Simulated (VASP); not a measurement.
## ZnCr2Se4: magnetic orders

Aim: compare collinear orders of ZnCr2Se4. The start is a cell from a database of measured crystal structures.

Main program and level: VASP 6.6.1; PBE, DFT+U (Cr d 3.5 eV), spin-polarised, from parallel moments; plane waves and PAW (Zn, Cr_pv, Se), in the first sound run; inputs show where later runs differ.

Most raw output is cut from this account.

## Step 1: The structure

Symmetry: Fd-3m, No. 227, cubic system. The conventional cell has a = 10.440 Å, b = 10.440 Å, c = 10.440 Å, α = 90.00°, β = 90.00°, γ = 90.00°. Nearest to Zn lie 4 Se at 2.44 Å. Nearest to Cr lie 6 Se at 2.51 Å. Nearest to Se lie 1 Zn at 2.44 Å and 3 Cr at 2.51 Å. Farther neighbours and most contacts between anions are not listed.

Structure file:

```
Zn Cr Se
1.0
     0.00000    5.22000    5.22000
     5.22000    0.00000    5.22000
     5.22000    5.22000    0.00000
Zn Cr Se
2 4 8
Direct
  0.00000 0.00000 0.00000
  0.25000 0.25000 0.25000
  0.62500 0.62500 0.62500
  0.12500 0.62500 0.62500
  0.62500 0.62500 0.12500
  0.62500 0.12500 0.62500
  0.38490 0.38490 0.38490
  0.40470 0.86510 0.86510
  0.38490 0.38490 0.84530
  0.86510 0.40470 0.86510
  0.84530 0.38490 0.38490
  0.86510 0.86510 0.86510
  0.38490 0.84530 0.38490
  0.86510 0.86510 0.40470
```

## Step 2: Magnetic order, start order ferro

Each run starts from other signs of the moments at the same geometry and cutoff; gentle mixing helps it keep them. Any wave vector in a name is a fraction of the reciprocal vectors of the first cell as typed.

File INCAR:

```
SYSTEM = ZnCr2Se4
PREC = Normal
ENCUT = 350
EDIFF = 1E-06
NELM = 150
ISMEAR = -1
SIGMA = 0.05
LREAL = .FALSE.
ALGO = Normal
GGA = PE
NBANDS = 77
ISPIN = 2
MAGMOM = 0 0 3 3 3 3 0 0 0 0 0 0 0 0
LDAU = .TRUE.
LDAUTYPE = 2
LDAUL = -1 2 -1
LDAUU = 0 3.5 0
LDAUJ = 0 0 0
LDAUPRINT = 1
LASPH = .TRUE.
LMAXMIX = 4
LORBIT = 11
LWAVE = .FALSE.
LCHARG = .TRUE.
KPAR = 4
AMIX = 0.2
BMIX = 1E-04
AMIX_MAG = 0.8
BMIX_MAG = 1E-04
```

File POSCAR:

```
ZnCr2Se4
1.0
    0.0000000000      5.2200000000      5.2200000000
    5.2200000000      0.0000000000      5.2200000000
    5.2200000000      5.2200000000      0.0000000000
Zn Cr Se
2 4 8
Direct
    0.0000000000      0.0000000000      0.0000000000
    0.2500000000      0.2500000000      0.2500000000
    0.6250000000      0.6250000000      0.6250000000
    0.1250000000      0.6250000000      0.6250000000
    0.6250000000      0.6250000000      0.1250000000
    0.6250000000      0.1250000000      0.6250000000
    0.3849000000      0.3849000000      0.3849000000
    0.4047000000      0.8651000000      0.8651000000
    0.3849000000      0.3849000000      0.8453000000
    0.8651000000      0.4047000000      0.8651000000
    0.8453000000      0.3849000000      0.3849000000
    0.8651000000      0.8651000000      0.8651000000
    0.3849000000      0.8453000000      0.3849000000
    0.8651000000      0.8651000000      0.4047000000
```

File KPOINTS:

```
Automatic mesh
0
Gamma
6 6 6
0 0 0
```

The projector-augmented-wave data sets are Zn, Cr_pv and Se (PBE family, release 64).

Started as:

```console
mpirun -np 4 vasp_std
```

Run time: 2.2 min. Hardware: 4 MPI ranks of Intel Xeon Platinum 8375C at 2.90GHz (Ice Lake), shared host; peak memory 1.7 GiB; 8.7 min of CPU time.

The magnetic state follows from one typed start and may not be the lowest. The gap is read on the k-mesh alone, so it is an upper bound where the band edges lie off the mesh.

Numbers from this step:

| Property | Result |
| --- | --- |
| electronic cycles | 17 |
| electrons | 120 |
| free energy (TOTEN) | -67.9845 eV |
| energy at zero smearing | -67.9844 eV |
| Fermi energy | 4.627 eV |
| moment of the cell, from the last line of the log | 12.00 μB |
| metallic | no |
| gap on the k-mesh | 0.5173 eV |
| least direct gap on the k-mesh | 0.5173 eV |

Spin moment in the PAW sphere by atom:

| atom | spin moment in the PAW sphere (μB) |
| --- | --- |
| Zn1 | 0.00 |
| Zn2 | 0.00 |
| Cr3 | 3.19 |
| Cr4 | 3.19 |
| Cr5 | 3.19 |
| Cr6 | 3.19 |
| Se7 | -0.13 |
| Se8 | -0.13 |
| Se9 | -0.13 |
| Se10 | -0.13 |
| Se11 | -0.13 |
| Se12 | -0.13 |
| Se13 | -0.13 |
| Se14 | -0.13 |

Force by atom:

| atom | x (eV/Å) | y (eV/Å) | z (eV/Å) | size |
| --- | --- | --- | --- | --- |
| Zn1 | 0.000 | 0.000 | 0.000 | 0.000 |
| Zn2 | 0.000 | 0.000 | 0.000 | 0.000 |
| Cr3 | 0.000 | 0.000 | 0.000 | 0.000 |
| Cr4 | 0.000 | 0.000 | 0.000 | 0.000 |
| Cr5 | 0.000 | 0.000 | 0.000 | 0.000 |
| Cr6 | 0.000 | 0.000 | 0.000 | 0.000 |
| Se7 | -0.244 | -0.244 | -0.244 | 0.422 |
| Se8 | 0.244 | -0.244 | -0.244 | 0.422 |
| Se9 | 0.244 | 0.244 | -0.244 | 0.422 |
| Se10 | -0.244 | 0.244 | -0.244 | 0.422 |
| Se11 | -0.244 | 0.244 | 0.244 | 0.422 |
| Se12 | 0.244 | 0.244 | 0.244 | 0.422 |
| Se13 | 0.244 | -0.244 | 0.244 | 0.422 |
| Se14 | -0.244 | -0.244 | 0.244 | 0.422 |

Spin density in the ac plane at fractional y = 0.385, with atoms of Se within 0.2 Å of it.

Values in units of 1e-2 e/Å³, 11 rows by 16 columns, each cell a mean:
```
-1.1 -0.2 -0.4 -1.2 -1.7 -0.6 -1.1 -1.6 -0.7 -0.2 -0.7 -2.5 -3.6 -1.8 -2.6 -2.9
-1.9  0.0  0.5 -0.6 -2.7 -1.3  1.4 -2.5 -2.2 -0.2  0.4 -0.6 -2.5 -1.1  0.6 -2.7
-1.8  0.3  1.8  1.7 -0.2 -2.5 -2.8 -3.2 -2.9 -0.4  1.6  1.9  0.5 -1.6 -3.1 -3.5
-1.1  0.0  1.3  2.2  1.6  0.2 -0.9 -1.2 -0.9 -0.2  1.0  2.1  1.8  0.5 -0.7 -1.5
-0.3 -0.2  0.0 -0.1 -0.5 -0.7 -0.3  0.6  1.2  0.8  0.0 -0.5 -0.5 -0.3 -0.2 -0.3
-0.2 -0.1 -0.4 -1.3 -2.9 -3.2 -2.9 -1.4  0.5  1.0 -0.3 -2.4 -3.4 -3.0 -2.1 -0.8
-0.4 -0.1 -0.1 -0.5 -1.4 -0.2  1.1 -2.8 -2.1 -0.2 -0.2 -2.1 -3.0  0.9 -0.2 -1.2
-0.1  0.1  0.1  0.1 -0.1 -0.4 -0.8 -2.8 -3.0 -0.5  0.9  0.2 -2.0 -2.7 -1.5 -0.9
-0.4  0.0  0.2  0.2  0.2  0.0 -0.6 -1.4 -1.4 -0.1  1.7  2.4  1.3 -0.5 -1.5 -1.2
-0.2 -0.1  0.0  0.1  0.2  0.1 -0.1 -0.2 -0.3 -0.1  0.6  1.3  1.4  0.6 -0.1 -0.3
-0.3 -0.2 -0.2 -0.3 -0.1 -0.1 -0.3 -0.2 -0.2 -0.3 -0.7 -1.2 -1.3 -1.4 -1.3 -0.7
```
Columns run along a (7.4 Å), rows up along c (7.4 Å). Atoms in or near the plane, at fractional coordinates: Se at (0.38, 0.38), Se at (0.38, 0.85), Se at (0.87, 0.87), Se at (0.85, 0.38).

Valence density in the ac plane at fractional y = 0.385, with atoms of Se within 0.2 Å of it. It is the smooth field of the valence electrons, not physical close to the nuclei.

Values in e/Å³, 11 rows by 16 columns, each cell a mean:
```
0.17 0.07 0.10 0.33 0.72 0.76 0.68 0.44 0.16 0.07 0.12 0.39 0.77 0.64 0.65 0.51
0.50 0.17 0.11 0.26 0.67 0.53 0.11 0.67 0.53 0.18 0.11 0.25 0.64 0.53 0.27 0.75
0.53 0.24 0.12 0.13 0.31 0.62 0.66 0.75 0.68 0.31 0.13 0.12 0.25 0.52 0.67 0.72
0.19 0.14 0.11 0.11 0.14 0.19 0.30 0.39 0.34 0.22 0.14 0.12 0.12 0.13 0.18 0.21
0.05 0.06 0.10 0.21 0.32 0.32 0.22 0.15 0.13 0.13 0.19 0.29 0.34 0.24 0.12 0.06
0.07 0.05 0.10 0.33 0.70 0.76 0.67 0.43 0.19 0.13 0.26 0.58 0.77 0.71 0.53 0.22
0.26 0.12 0.12 0.28 0.68 0.52 0.12 0.67 0.51 0.20 0.20 0.52 0.70 0.13 0.49 0.66
0.47 0.27 0.26 0.28 0.41 0.68 0.65 0.75 0.69 0.30 0.15 0.23 0.54 0.68 0.68 0.80
0.28 0.24 0.36 0.58 0.37 0.27 0.33 0.40 0.35 0.22 0.13 0.11 0.15 0.27 0.38 0.38
0.08 0.09 0.16 0.31 0.33 0.20 0.11 0.08 0.08 0.08 0.10 0.13 0.15 0.12 0.10 0.08
0.04 0.04 0.10 0.25 0.40 0.39 0.22 0.09 0.04 0.05 0.12 0.29 0.48 0.47 0.27 0.11
```
Columns run along a (7.4 Å), rows up along c (7.4 Å). Atoms in or near the plane, at fractional coordinates: Se at (0.38, 0.38), Se at (0.38, 0.85), Se at (0.87, 0.87), Se at (0.85, 0.38).

The largest moment at the end is 3.19 μB, and the moments of the cell sum to 12.00 μB.

## Step 3: Magnetic order, start order antiferro

This step: PBE, DFT+U (Cr d 3.5 eV), spin-polarised, from moments of both signs; plane waves and PAW (Zn, Cr_pv, Se) (VASP 6.6.1).

Edit INCAR of step 2 so:

```diff
@@ -12,3 +12,3 @@
 ISPIN = 2
-MAGMOM = 0 0 3 3 3 3 0 0 0 0 0 0 0 0
+MAGMOM = 0 0 3 3 -3 -3 0 0 0 0 0 0 0 0
 LDAU = .TRUE.
```

POSCAR is that of step 2.

KPOINTS is that of step 2.

Started as:

```console
mpirun -np 4 vasp_std
```

It took 3.7 min on 4 MPI ranks; peak memory 2.4 GiB.

Numbers from this step:

```
free energy (TOTEN)            : -67.7923 eV
Fermi energy                   : 4.638 eV
gap on the k-mesh              : 0.7106 eV
least direct gap on the k-mesh : 1.350 eV
```

Spin moment in the PAW sphere by atom:

| atom | spin moment in the PAW sphere (μB) |
| --- | --- |
| Zn1 | 0.00 |
| Zn2 | 0.00 |
| Cr3 | 3.12 |
| Cr4 | 3.12 |
| Cr5 | -3.12 |
| Cr6 | -3.12 |
| Se7 | 0.04 |
| Se8 | 0.04 |
| Se9 | -0.04 |
| Se10 | -0.04 |
| Se11 | 0.04 |
| Se12 | 0.04 |
| Se13 | -0.04 |
| Se14 | -0.04 |

Force by atom:

| atom | x (eV/Å) | y (eV/Å) | z (eV/Å) | size |
| --- | --- | --- | --- | --- |
| Zn1 | 0.000 | 0.000 | 0.000 | 0.000 |
| Zn2 | 0.000 | 0.000 | 0.000 | 0.000 |
| Cr3 | 0.000 | 0.000 | 0.000 | 0.000 |
| Cr4 | 0.000 | 0.000 | 0.000 | 0.000 |
| Cr5 | 0.000 | 0.000 | 0.000 | 0.000 |
| Cr6 | 0.000 | 0.000 | 0.000 | 0.000 |
| Se7 | -0.314 | -0.289 | -0.289 | 0.515 |
| Se8 | 0.314 | -0.289 | -0.289 | 0.515 |
| Se9 | 0.314 | 0.289 | -0.289 | 0.515 |
| Se10 | -0.314 | 0.289 | -0.289 | 0.515 |
| Se11 | -0.314 | 0.289 | 0.289 | 0.515 |
| Se12 | 0.314 | 0.289 | 0.289 | 0.515 |
| Se13 | 0.314 | -0.289 | 0.289 | 0.515 |
| Se14 | -0.314 | -0.289 | 0.289 | 0.515 |

Spin density in the ac plane at fractional y = 0.385, with atoms of Se within 0.2 Å of it.

Ten even steps from '0' (-3.74 × 1e-2 e/Å³) to '9' (3.67 × 1e-2 e/Å³), each cell a mean:
```
444434664334443368743
244421354123443125631
134430045102454202530
135542026302455411441
346775335643467643454
456787555655578865455
556788655555567876555
555667654444456766555
555555554433345555555
555443334432344433445
555543224553345532244
555554324775456852345
555555544897557994356
655555654698645797556
555555555577543577655
555555555555432245555
455555554444431124444
445555554444432223444
445555555444444444444
444555655444444565544
444445665444444688654
```
Columns run along a (7.4 Å), rows up along c (7.4 Å). Atoms in or near the plane, at fractional coordinates: Se at (0.38, 0.38), Se at (0.38, 0.85), Se at (0.87, 0.87), Se at (0.85, 0.38).

Valence density in the ac plane at fractional y = 0.385, with atoms of Se within 0.2 Å of it. It is the smooth field of the valence electrons, not physical close to the nuclei.

Ten even steps from '0' (-0.10 e/Å³) to '9' (0.82 e/Å³), each cell a mean:
```
211247998521123699974
421248988852123696587
632237942884222596159
842235971596322379669
742223698897422247999
542222368986422223566
322222234554322222233
222222222333222222222
111234433222223443211
111236775322234676421
111247999642235899852
211248966963235985885
422237940695324881288
632235884697323697489
643444689997422369999
544564457876422235787
333586433443322223344
222355422222222222222
112234332111122222211
111234432111122444321
111235664211123578642
```
Columns run along a (7.4 Å), rows up along c (7.4 Å). Atoms in or near the plane, at fractional coordinates: Se at (0.38, 0.38), Se at (0.38, 0.85), Se at (0.87, 0.87), Se at (0.85, 0.38).

The largest moment at the end is 3.12 μB, and the moments of the cell sum to 0.00 μB.

## Step 4: Magnetic order, start order ferri

Edit INCAR of step 3 so:

```diff
@@ -12,3 +12,3 @@
 ISPIN = 2
-MAGMOM = 0 0 3 3 -3 -3 0 0 0 0 0 0 0 0
+MAGMOM = 0 0 3 3 3 -3 0 0 0 0 0 0 0 0
 LDAU = .TRUE.
@@ -23,3 +23,3 @@
 LWAVE = .FALSE.
-LCHARG = .TRUE.
+LCHARG = .FALSE.
 KPAR = 4
```

POSCAR is that of step 3.

KPOINTS is that of step 3.

Started as:

```console
mpirun -np 4 vasp_std
```

Elapsed: 4.2 min, on 4 MPI ranks; peak memory 2.4 GiB.

The largest moment at the end is 3.16 μB, and the moments of the cell sum to 6.00 μB.

## Step 5: Summary

This step: collinear magnetic orders, PBE, DFT+U (Cr d 3.5 eV); plane waves and PAW (VASP 6.6.1).

No new run; the numbers come from the runs before.

This step gave:

- mean moment in the lowest run: 3.19 μB

Orders, by row:

| order | signs | energy above the lowest (meV/magnetic atom) | total moment (μB) | mean moment on carriers (μB) | gap on the mesh (eV) | signs at the end, of the atoms given a moment |
| --- | --- | --- | --- | --- | --- | --- |
| ferro | ++++ | 0 | 12 | 3.19 | 0.5173 | ++++ |
| antiferro | ++-- | 48.04 | 0 | 3.123 | 0.7106 | ++-- |
| ferri | +++- | 36.06 | 6 | 3.14 | 0.6805 | +++- |

## Step 6: Outcome

- lowest order: fm
- mean moment in the lowest run: 3.19 μB

What this shows: The lowest run started as ferro and holds 3.19 μB on average over the atoms that were given a moment; the next state, from ferri, lies 36.1 meV a magnetic atom higher. It ends with the signs ++++ and a net moment of 12.00 μB a cell: all moments parallel. The cell was not relaxed for each state; their pressures run from 6.1 to 6.2 GPa, which can move the order. Only these collinear orders were tried, and their comparison leaves spin-orbit coupling out.

[Lines on the potential files, build, host, timing and source positions are cut from VASP's logs without a mark.]

[Logs are printed without paths, hosts, clocks, repeated set-up lines and the standing remarks that a program may print on its own settings, such as how far it seeks lower states.]

[Hosts, paths, dates, database ids (printed as entryN), source tags and the programs' standing remarks are cut or masked in the printed files.]

[Runs that stopped without an error message from VASP are left out.]

[In band tables of VASP the shares of atoms and orbitals are scaled to a sum of 1 inside the atoms' spheres.]
